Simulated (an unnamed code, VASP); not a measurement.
**Cross-check of HfO2 (P2_1/c) between VASP and the unnamed code**

One calculation is typed for both programs; each brings its own data sets. How far apart do they land? The cell is taken from a series of runs on this material, whose earlier steps may have relaxed, scaled, displaced or heated it; both programs get it as it stands.

Program: the unnamed code. Level of theory: plane waves, with VASP 6.6.1 beside it; HSE06 form with 30 % exact exchange. Results are calculated unless marked as measured.

**1. The starting structure**

The structure is monoclinic, space group P2_1/c (No. 14). Conventional cell: a = 5.096 Å, b = 5.178 Å, c = 5.271 Å, α = 90.00°, β = 99.61°, γ = 90.00°. Hf has 7 O at 2.04 to 2.23 Å nearest. O has 4 Hf at 2.14 to 2.23 Å nearest. Nearest to O lie 3 Hf at 2.04 to 2.13 Å. Farther neighbours and most contacts between anions are not listed.

**2. The unnamed code: single point, HSE06 form with 30 % exact exchange**

The unnamed code runs on its PAW soft_1 files.

A single point takes one fixed geometry, so differences don't come from the geometry; what else differs is listed under the comparison.

input.yaml

```yaml
crystal:
  lattice:
    - [5.09606207, 0.0, -0.00164836]
    - [0.0, 5.17753054, 0.0]
    - [-0.87817712, 0.0, 5.19733713]
  atoms:
    - { symbol: Hf, position: [0.277155, 0.457022, 0.708187] }
    - { symbol: Hf, position: [0.722845, 0.957022, 0.791813] }
    - { symbol: Hf, position: [0.722845, 0.542978, 0.291813] }
    - { symbol: Hf, position: [0.277155, 0.042978, 0.208187] }
    - { symbol: O, position: [0.447132, 0.741797, 0.980022] }
    - { symbol: O, position: [0.552868, 0.241797, 0.519978] }
    - { symbol: O, position: [0.552868, 0.258203, 0.019978] }
    - { symbol: O, position: [0.447132, 0.758203, 0.480022] }
    - { symbol: O, position: [0.071295, 0.337466, 0.340782] }
    - { symbol: O, position: [0.928705, 0.837466, 0.159218] }
    - { symbol: O, position: [0.928705, 0.662534, 0.659218] }
    - { symbol: O, position: [0.071295, 0.162534, 0.840782] }
basis:
  ecutwfc: 420.0
  ecutrho_ratio: 4
  xc_grid: 2
  fft_grid_basis: typed
  precision: f64
kpoints:
  mp_grid: { grid: [2, 2, 2], shift: [0.25, 0.25, 0.25] }
hamiltonian:
  xc: { preset: hse06, exx: 0.3 }
  pseudopotentials:
    kind: paw
    paw: { folder: soft_1, O: "soft_1/O.paw", Hf: "soft_1/Hf.paw" }
scf:
  max_iter: 60
  occupations: { method: fixed }
output:
  forces: true
checkpoint:
  write: "../host.a30.run"
  compress: false
  write_wavefunctions: true
  write_every: 100000
```

Launch:

```bash
dft run input.yaml --threads 32 --pin off --max-ram 84787MiB --backend cuda --events-out ev --progress --plain --runs-dir out --max-vram 78GiB
```

Numbers of over 12 decimals in the logs are rounded to 6 here.

Log:

```text
Warning: kpoints.mp_grid.shift: disabling space-group detection — at a shift other than 0 and half a step a hybrid functional's run that is held to the crystal's symmetry can end above its lowest state, and by default nothing tells of it, so the full k-mesh is solved, and no spatial operation symmetrises the density, except that the density of a phonon batch's undisplaced supercell is averaged over the supercell's ow
exact exchange: scf.exx.singularity resolves to wigner_seitz, which cuts the screened interaction at the faces of the exchange supercell's Wigner-Seitz cell, so that each pair interacts once, at the shortest of its separations (the periodic images that this leaves out come, for a point-like exchange hole, to about 0.006 eV on a filled level). The cut falls within the interaction's reach, and what an exchange supercel
Engine: dft, aarch64-unknown-linux-gnu
Pseudopotentials: kind: paw
Pseudopotential: Hf, paw, valence charge 26, recommended cutoff 420 eV (normal), soft_1/Hf.paw
Pseudopotential: O, paw, valence charge 6, recommended cutoff 420 eV (normal), soft_1/O.paw
Functional definition: unnamed
  parameter a_1 = 0.3
  parameter omega_1 = 0.207870/angstrom
  exchange = pbe_x + (-a_1)*pbe_x_sr(omega_1) + a_1*exact_x_sr(omega_1)
  correlation = pbe_c
davidson cushion auto → on  (no smearing: the cushion is to keep the highest requested band from converging to the state above it; pin scf.eigensolver.cushion to override)
[...]
Crystal: 12 atoms, lattice volume = 137.124 Å³
Basis set: ecut = 420 eV, 2689 PW (Γ), exchange–correlation on 72×72×72 points (8 copies of the dense FFT grid, shifted against one another)
Bands: 92, of which v1, the nominal top of the filled ones, is band 76 counted from 1 (75 counted from 0)
Symmetry: 1 space group operations
k-points: 8
Non-local potential: Hf, projectors of the file, l = 0: 3, l = 1: 2, l = 2: 2, l = 3: 3
Non-local potential: O, projectors of the file, l = 0: 2, l = 1: 2, l = 2: 1
PAW form: soft (Blöchl's): semilocal exchange-correlation on the pseudo side does not see the compensation charge
PAW frozen core: Hf, regenerated for the run's functional, and the local potential with it (the file was generated under x = pbe(κ = 0.804, μ = 0.219515), c = pbe(β = 0.066725))
PAW frozen core: O, regenerated for the run's functional, and the local potential with it (the file was generated under x = pbe(κ = 0.804, μ = 0.219515), c = pbe(β = 0.066725))
PAW one-centre angular grid: Hf, 590 points (default); XC on 64 Gauss nodes
PAW one-centre angular grid: O, 110 points (default); XC on 96 Gauss nodes
Initial density: superposition of atomic densities (chi_scale 0.1, normalization cell, long waves kept (reshape's long-wave potential 0.02 eV rms))
Initial wavefunctions: pseudopotential atomic-orbital guess
[...]
Functional: x = pbe(κ = 0.804, μ = 0.219515), c = pbe(β = 0.066725), warm-up for x = pbe(κ = 0.804, μ = 0.219515) + 0.3 (exact − pbe) at short range (hse, ω = 0.207870 Å⁻¹), c = pbe(β = 0.066725)
SCF iter   1: F=—  HF=-67452.362725 eV  |Δ(HF+E_count)|=         —  Δρ=8.59e-2  dr2=8.28e0  Hψ=2072
preconditioner: auto → none  [insulator: Δε(μ)=3.580 eV  Ē_g=19.351 eV  n_scr=48 (ndim 8)  ℏωp=38.1 eV  f_vac=0.007]
SCF iter   2: F=—  HF=-67450.278674 eV  |Δ(HF+E_count)|=    2.08e0  Δρ=3.64e-2  dr2=1.45e0  Hψ=2231
[...]
SCF iter   7: F=-67450.027992 eV  HF=-67450.028004 eV  |Δ(HF+E_count)|=   2.91e-3  Δρ=2.94e-4  dr2=4.70e-5  Hψ=1848
SCF 1 stopped early in 7 iterations: F = -67450.027992 eV  dr2 = 4.70e-5
  greatest PAW one-centre occupation: 0.999 electrons in one spin orbital (limit 2), on the Hf atom at site 0 (counted from 0), in its partial waves of l = 0
[...]
Exchange kernel: α = 0.3000, screened, ω = 0.2079 Å⁻¹, Wigner–Seitz truncation, v(0) = 921.5588 eV·Å³, q-mesh 2×2×2, nearest image of the exchange supercell L = 10.19 Å, pair-density grid 24×27×27, without the augmentation charges, whose exchange is taken in its separable form by FFT convolution over the k-point mesh (sized by the pseudopotential files, 36×36×36 at the most), smooth part of the exact exchange by dens
Frozen-core exchange: fock
SCF iter   1: F=—  HF=-67451.110475 eV  |Δ(HF+E_count)|=         —  Δρ=1.29e-2  dr2=2.40e-1  Hψ=4013
preconditioner: auto → none  [insulator: Δε(μ)=6.545 eV  Ē_g=22.447 eV  n_scr=48 (ndim 8)  ℏωp=38.1 eV  f_vac=0.077]
SCF iter   2: F=—  HF=-67450.818777 eV  |Δ(HF+E_count)|=   2.92e-1  Δρ=9.03e-3  dr2=6.83e-2  Hψ=3501
[...]
SCF iter   8: F=-67450.917775 eV  HF=-67450.917780 eV  |Δ(HF+E_count)|=   5.43e-5  Δρ=5.11e-5  dr2=8.79e-6  Hψ=2062
SCF 2 stopped early in 8 iterations: F = -67450.917775 eV  dr2 = 8.79e-6
  Residual-converged pass: ⟨swp⟩=4.0  Hψ=2435  notcnv=0  max |occ|·‖R‖ = 6.1e-6 eV (tolerance 6.7e-6 eV)  dr2=8.79e-6  dr2_onsite=3.94e-6  max |Δocc| = 0.0e0
  greatest PAW one-centre occupation: 1.002 electrons in one spin orbital (limit 2), on the Hf atom at site 3 (counted from 0), in its partial waves of l = 0
hybrid outer 1: dexx = +1.284e-1 eV, tail = 7.51e-3 eV
[...]
Exchange kernel: α = 0.3000, screened, ω = 0.2079 Å⁻¹, Wigner–Seitz truncation, v(0) = 921.5588 eV·Å³, q-mesh 2×2×2, nearest image of the exchange supercell L = 10.19 Å, pair-density grid 24×27×27, without the augmentation charges, whose exchange is taken in its separable form by FFT convolution over the k-point mesh (sized by the pseudopotential files, 36×36×36 at the most), smooth part of the exact exchange by dens
Frozen-core exchange: fock
SCF iter   1: F=—  HF=-67450.913617 eV  |Δ(HF+E_count)|=         —  Δρ=2.28e-4  dr2=4.65e-5  Hψ=1624
[...]
SCF iter   7: F=-67450.913650 eV  HF=-67450.913650 eV  |Δ(HF+E_count)|=   3.84e-8  Δρ=3.35e-6  dr2=1.18e-8 sched 1.00e-12)  Hψ=2522
SCF 3 converged in 7 iterations: F = -67450.913650 eV  dr2 = 1.18e-8
  Residual-converged pass: ⟨swp⟩=2.5  Hψ=1369  notcnv=0  max |occ|·‖R‖ = 1.0e-6 eV (tolerance 1.1e-6 eV)  dr2=1.18e-8  dr2_onsite=5.11e-10  max |Δocc| = 0.0e0
[...]
hybrid outer 2: dexx = +1.790e-5 eV, tail = 1.19e-6 eV, Δε = 7.99e-3 eV (about 3.36e-4 eV left of the loop's levels), ΔF = 1.62e-2 eV/Å (tail 3.22e-3)
[...]
Frozen-core exchange: fock
SCF iter   1: F=—  HF=-67450.913648 eV  |Δ(HF+E_count)|=         —  Δρ=8.36e-6  dr2=8.84e-8  Hψ=1769
[...]
SCF iter   2: F=-67450.913648 eV  HF=-67450.913648 eV  |Δ(HF+E_count)|=   2.06e-8  Δρ=1.55e-6  dr2=6.79e-9  Hψ=2219
SCF 4 converged in 2 iterations: F = -67450.913648 eV  dr2 = 6.79e-9
[...]
hybrid outer 3: dexx = +2.060e-8 eV, tail = 1.77e-8 eV, Δε = 2.18e-4 eV (about 4.54e-5 eV left of the loop's levels), ΔF = 3.17e-4 eV/Å (tail 3.99e-4)
hybrid SCF converged: 3 outer / 17 inner (+7 warm-up), last move |dexx| = 2.06e-8 eV, tail = 1.77e-8 eV
Stability not checked: this state was not tested for a lower state beside it, because the functional holds exact exchange (a hybrid, or Hartree-Fock), whose exchange loop this test does not read (fock_operator; see scf.lower_state_search)
Free energy (F): -67450.913648 eV
Frozen-core exchange: fock
Harris-Foulkes:  -67450.913648 eV  (|F-HF|=4.07e-10)
Internal energy: -67450.913648 eV  (E = F + TS)
E sigma→0 (E₀):  -67450.913648 eV
Fermi energy:    11.744960 eV
--- Per-component energies (eV) ---
  E_band       = -617.175833
  E_kinetic    = 2969.239142
  E_local      = -29412.433072  (includes V_loc(G=0)·N_el)
  E_nonlocal   = 595.087136
  E_hartree    = 13987.061067
  E_xc         = -1234.318540
  E_vxc        = -1312.076098  (∫ρ·V_xc dr)
  E_exx        = -742.862157  (= α·E_x^exact, valence–valence)
  E_paw        = -31707.526165  (= ΣΔE_a)
  E_vpaw       = 54.603567  (= ΣTr[D̂ρ^β])
  E_aug_tail   = 0.006394  (compensation charges beyond the density's cutoff)
  E_ewald      = -21910.386776
  E_core_change = 5.219322  (= ΣΔE_core)
  E_smearing   = -0.000000  (= −TS)
  E_closure    = 0.000002  (closes the sum)
  Σ components = -67450.913648   (vs F -67450.913648, Δ=0.00e0)
--- Forces (eV/Å), atoms counted from 1 ---
  atom   1  Hf    -0.16726787     0.06935058    -0.09028351
  atom   2  Hf     0.16542235     0.06707210     0.09456554
  atom   3  Hf     0.16726669    -0.06935957     0.09028334
  atom   4  Hf    -0.16542070    -0.06706413    -0.09456772
  atom   5  O      0.07934447     0.00542956     0.01174502
  atom   6  O     -0.08041493     0.00801194    -0.00558361
  [... 6 more lines of this table ...]
  max |Σ_I F_I| component: 2.65e-6 eV/Å
--- Band table (eV; the first three rows and the last of 8) ---
  k-point 0: bands = ["-51.6398", "-51.6201", "-51.6151", "-51.6117", "-19.1514", "-19.1158", "-19.1034", "-18.8846", "-18.8334", "-18.7505", "-18.7015", "-18.6864", "-18.6251", "-18.6186", "-18.5887"
  k-point 1: bands = ["-51.6354", "-51.6222", "-51.6165", "-51.6127", "-19.1311", "-19.0696", "-19.0258", "-18.9629", "-18.8878", "-18.8081", "-18.6995", "-18.6734", "-18.6158", "-18.6065", "-18.5829"
  k-point 2: bands = ["-51.6344", "-51.6265", "-51.6135", "-51.6123", "-19.0693", "-19.0446", "-19.0076", "-18.9267", "-18.9242", "-18.8185", "-18.7187", "-18.7046", "-18.6626", "-18.6390", "-18.5752"
  k-point 7: bands = ["-51.6260", "-51.6241", "-51.6207", "-51.6158", "-19.1559", "-19.1228", "-19.0921", "-19.0675", "-18.7618", "-18.7450", "-18.6831", "-18.6375", "-18.6130", "-18.6094", "-18.5693"
  guard bands above this table: 9 of the run's 92 bands. The solve was not asked for them (output.publish_guard_bands: true or output.eigenvalues: true publishes all)
```

The job ended after 5.2 s (1 × NVIDIA GB200 (shared by up to 2 runs) with 32 threads of Arm Neoverse V2, shared host; peak memory 1.3 GiB).

(Part 1 of 2 ends here.)

[Lines on the potential files, build, host, timing and source positions are cut from VASP's logs without a mark.]

[Logs are printed without paths, hosts, clocks, repeated set-up lines and the standing remarks that a program may print on its own settings, such as how far it seeks lower states.]

[Hosts, paths, dates, database ids (printed as entryN), source tags and the programs' standing remarks are cut or masked in the printed files.]

[VASP runs that did not converge can be left out without a line of their own.]
